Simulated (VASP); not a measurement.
# YHSe (P-6m2) in VASP: further runs, part 2 of 2

VASP 6.6.1. Earlier steps stand in the parts before.

## (4) Relaxation of cell and atoms, PBE

This run uses another cell than the first one, of 16.68 Å³/atom, 0.997 times its volume.

The input, INCAR:

```
SYSTEM = YHSe
PREC     = Accurate       ! precision mode
ENCUT    = 600            ! plane-wave cutoff, eV
EDIFF    = 1E-6           ! SCF threshold, eV
ISMEAR   = 0              ! smearing method
SIGMA    = 0.01           ! smearing width, eV
LREAL    = .FALSE.        ! projectors in reciprocal space
LASPH    = .TRUE.         ! aspherical terms in the spheres
NELM     = 100            ! most SCF steps
ALGO     = Normal         ! electronic algorithm
ISIF     = 3              ! what is computed and relaxed
LWAVE    = .FALSE.        ! write WAVECAR
LCHARG   = .FALSE.        ! write CHGCAR
GGA      = PE             ! functional
IBRION   = 2              ! ionic algorithm
NSW      = 60             ! ionic steps
EDIFFG   = -0.01          ! ionic threshold
```

The input, KPOINTS:

```
regular mesh
0
G
  5 5 4
  0 0 0
```

The input, POSCAR:

```
YHSe
1.0
    3.8409313400      0.0000000000      0.0000000000
   -1.9204656700      3.3263441100      0.0000000000
    0.0000000000      0.0000000000      3.9155495600
Y H Se
1 1 1
Direct
    0.0000000000      0.0000000000      0.0000000000
    0.3333333300      0.6666666700      0.0000000000
    0.6666666700      0.3333333300      0.5000000000
```

Potentials or basis: VASP PAW PBE potentials, release 64 (Y_sv, H, Se).

Launch:

```bash
$ cat potpaw_PBE.64/Y_sv/POTCAR potpaw_PBE.64/H/POTCAR potpaw_PBE.64/Se/POTCAR > POTCAR
$ mpirun -np 1 vasp_std > vasp.out
```

OUTCAR:

```text
SYSTEM = YHSe
   PREC = Accurate
   ENCUT = 600
   EDIFF = 1E-6
   ISMEAR = 0
   LREAL = .FALSE.
   LASPH = .TRUE.
   NELM = 100
   ISIF = 3
   GGA = PE
   IBRION = 2
   NSW = 60
   EDIFFG = -0.01

 ion  position               nearest neighbor table
   1  0.000  0.000  0.000-   2 2.22   2 2.22   2 2.22   3 2.96   3 2.96   3 2.96   3 2.96   3 2.96
                             3 2.96
   2  0.333  0.667  0.000-   1 2.22   1 2.22   1 2.22
   3  0.667  0.333  0.500-   1 2.96   1 2.96   1 2.96   1 2.96   1 2.96   1 2.96

  LATTYP: Found a hexagonal cell.
 ALAT       =     3.8409313400
 C/A-ratio  =     1.0194271163

  Lattice vectors:

 A1 = (   3.8409313400,   0.0000000000,   0.0000000000)
 A2 = (  -1.9204656700,   3.3263441100,   0.0000000000)
 A3 = (   0.0000000000,   0.0000000000,   3.9155495600)

Analysis of symmetry for initial positions (statically):
=====================================================================
 Subroutine PRICEL returns:
 Original cell was already a primitive cell.

 Routine SETGRP: Setting up the symmetry group for a
 hexagonal supercell.

 Subroutine GETGRP returns: Found 12 space group operations
 (whereof 12 operations were pure point group operations)
 out of a pool of 24 trial point group operations.

The static configuration has the point symmetry D_3h.

Analysis of symmetry for dynamics (positions and initial velocities):
=====================================================================
 Subroutine PRICEL returns:
 Original cell was already a primitive cell.

 Routine SETGRP: Setting up the symmetry group for a
 hexagonal supercell.

 Subroutine GETGRP returns: Found 12 space group operations
 (whereof 12 operations were pure point group operations)
 out of a pool of 24 trial point group operations.

The dynamic configuration has the point symmetry D_3h.

 Subroutine INISYM returns: Found 12 space group operations
[... 171 lines left out ...]
  free  energy   TOTEN  =       -17.6760173002 eV

  energy  without entropy=      -17.6760173002  energy(sigma->0) =      -17.67601730

--------------------------------------- Ionic step        2  -------------------------------------------

 number of electron      18.0000000 magnetization

 Free energy of the ion-electron system (eV)
  ---------------------------------------------------
  ext. energy  EPLUGINS =         0.00000000
  ---------------------------------------------------
  free energy    TOTEN  =       -17.67610702 eV

  energy without entropy =      -17.67610702  energy(sigma->0) =      -17.67610702

 E-fermi :   4.0166     XC(G=0): -10.2348

 val. band max:        3.8683892425   @ k =   0.0000   0.0000   0.5000
 cond. band min:       5.4066354467   @ k =   0.0000   0.0000   0.0000
 fundamental gap:      1.5382462042
 Fermi energy:         4.0166404164

 k-point     1 :       0.0000    0.0000    0.0000
  band No.  band energies     occupation
      1     -38.2328      2.00000
      2     -18.2152      2.00000
      3     -18.1124      2.00000
      4     -18.1124      2.00000
      5      -9.2051      2.00000
      6       0.3462      2.00000
      7       2.2822      2.00000
      8       2.4237      2.00000
      9       2.4237      2.00000
     10       5.4066      0.00000
     11       7.7512      0.00000
     12       7.7512      0.00000
     13       7.9401      0.00000
[... 210 lines left out ...]
  band No.  band energies     occupation
      1     -38.2026      2.00000
      2     -18.3433      2.00000
      3     -18.3185      2.00000
      4     -18.2186      2.00000
      5      -8.2383      2.00000
      6       0.1621      2.00000
      7       0.2898      2.00000
      8       0.7859      2.00000
      9       1.5269      2.00000
     10       8.0659      0.00000
     11       8.4533      0.00000
     12       9.0161      0.00000
     13       9.2554      0.00000

------------------------ aborting loop because EDIFF is reached ----------------------------------------

  FORCE on cell =-STRESS in cart. coord.  units (eV):
  Direction    XX          YY          ZZ          XY          YZ          ZX
  --------------------------------------------------------------------------------------
  -------------------------------------------------------------------------------------
  Total       -0.0170081     -0.0170081     -0.0120017      0.0000000      0.0000000      0.0000000
  in kB       -0.5429422     -0.5429422     -0.3831247      0.0000000      0.0000000      0.0000000
  external PRESSURE =      -0.4896697 kB  Pullay stress =       0.0000000 kB

 VOLUME and BASIS-vectors are now :
 -----------------------------------------------------------------------------
  energy-cutoff  :      600.00
  volume of cell :       50.19
      direct lattice vectors                 reciprocal lattice vectors
     3.844929948  0.000000000  0.000000000     0.260082762  0.150158853  0.000000000
    -1.922464974  3.329807006 -0.000000000     0.000000000  0.300317706  0.000000000
     0.000000000  0.000000000  3.920171256     0.000000000  0.000000000  0.255090896

 POSITION                                       TOTAL-FORCE (eV/Angst)
 -----------------------------------------------------------------------------------
      3.84493      0.00000     -0.00000         0.000000     -0.000000      0.000000
     -0.00000      2.21987     -0.00000         0.000000     -0.000000      0.000000
      1.92246      1.10994      1.96009        -0.000000      0.000000     -0.000000
 -----------------------------------------------------------------------------------
    total drift:                               -0.000006      0.000004     -0.000000

  FREE ENERGIE OF THE ION-ELECTRON SYSTEM (eV)
  ---------------------------------------------------
  free  energy   TOTEN  =       -17.6761070211 eV

  energy  without entropy=      -17.6761070211  energy(sigma->0) =      -17.67610702

 reached required accuracy - stopping structural energy minimisation
```

OSZICAR:

```text
N       E                     dE             d eps       ncg     rms          rms(c)
DAV:   1     0.663776844163E+02    0.66378E+02   -0.98643E+03   390   0.146E+03
DAV:   2    -0.149499860398E+02   -0.81328E+02   -0.78250E+02   480   0.245E+02
DAV:   3    -0.187356689647E+02   -0.37857E+01   -0.37671E+01   555   0.433E+01
[... 13 lines left out ...]
DAV:   2    -0.176762732942E+02    0.79475E-03   -0.15773E-03   500   0.330E-01    0.122E-01
DAV:   3    -0.176760735991E+02    0.19970E-03   -0.12862E-03   577   0.212E-01    0.109E-01
DAV:   4    -0.176760949702E+02   -0.21371E-04   -0.47174E-05   480   0.598E-02    0.538E-02
DAV:   5    -0.176761064485E+02   -0.11478E-04   -0.41565E-05   643   0.270E-02    0.690E-03
DAV:   6    -0.176761070211E+02   -0.57263E-06   -0.11348E-06   386   0.830E-03
   2 F= -.17676107E+02 E0= -.17676107E+02  d E =-.897209E-04
```

CONTCAR:

```text
YHSe
   1.00000000000000
     3.8449299475519183    0.0000000000000000    0.0000000000000000
    -1.9224649737759592    3.3298070057052596   -0.0000000000000000
     0.0000000000000000    0.0000000000000000    3.9201712564820546
  Y               H               Se
     1     1     1
Direct
     1.0000000000000000    0.0000000000000000    0.0000000000000000
     0.3333333300000021    0.6666666699999979    0.0000000000000000
     0.6666666699999979    0.3333333300000021    0.5000000000000000

  0.00000000E+00  0.00000000E+00  0.00000000E+00
  0.00000000E+00  0.00000000E+00  0.00000000E+00
  0.00000000E+00  0.00000000E+00  0.00000000E+00
```

It took 13 s on 1 thread of Intel Xeon 6975P-C (Granite Rapids), shared host; peak memory 0.2 GiB.

What came out:

```
Free energy                            : -17.6761 eV
Relaxed volume                         : 16.73 Å³/atom
Relaxed cell                           : a = 3.845 Å, b = 3.845 Å, c = 3.920 Å, α = 90.00°, β = 90.00°, γ = 120.00°
Space group after relaxing (to 0.05 Å) : P-6m2 (No. 187)
Energy gained by relaxing              : 0.0 meV/atom
Ionic steps                            : 2
Pressure after relaxing                : 0.0 GPa
Band gap on the k mesh                 : 1.54 eV, indirect (least direct gap 1.91 eV)
```

Final structure:
```yaml
crystal:
  lattice:
    - [3.84493, 0.00000, 0.00000]
    - [-1.92246, 3.32981, 0.00000]
    - [0.00000, 0.00000, 3.92017]
  atoms:
    - { symbol: Y, position: [0.00000, 0.00000, 0.00000] }
    - { symbol: H, position: [0.33333, 0.66667, 0.00000] }
    - { symbol: Se, position: [0.66667, 0.33333, 0.50000] }
```

Levels at points of the mesh, in eV from the valence-band top:
```csv
k point,band 7,band 8,band 9,band 10,band 11,band 12
"(0.00, 0.00, 0.00)",-1.59,-1.44,-1.44,1.54,3.88,3.88
"(0.00, 0.00, 0.50)",-1.05,-1.05,0.00,1.91,1.91,3.82
```

Caveat: an odd mesh through Γ misses points on the zone boundary, where band edges often lie. Expect the measured gap to be larger: semilocal functionals such as PBE lack the derivative discontinuity.

## (5) The runs side by side

```tsv
task	cell	k mesh	cutoff (eV)	gap on the mesh (eV)	pressure (GPa)
single point	P-6m2, 16.72 Å³/atom	6 × 6 × 5	520	1.64	-0.1
single point	P-6m2, 16.72 Å³/atom	5 × 5 × 4	520	1.54	0.1
relaxation of cell and atoms	relaxed	5 × 5 × 4	600	1.54	0.0
```

Alike in all rows: level PBE; potentials or basis VASP PAW PBE potentials, release 64 (Y_sv, H, Se); no spin polarisation; smearing gaussian 0.01 eV.

Caveats: an odd mesh through Γ misses points on the zone boundary, where band edges often lie.

Absolute energies hang on the potentials; compare differences alone.
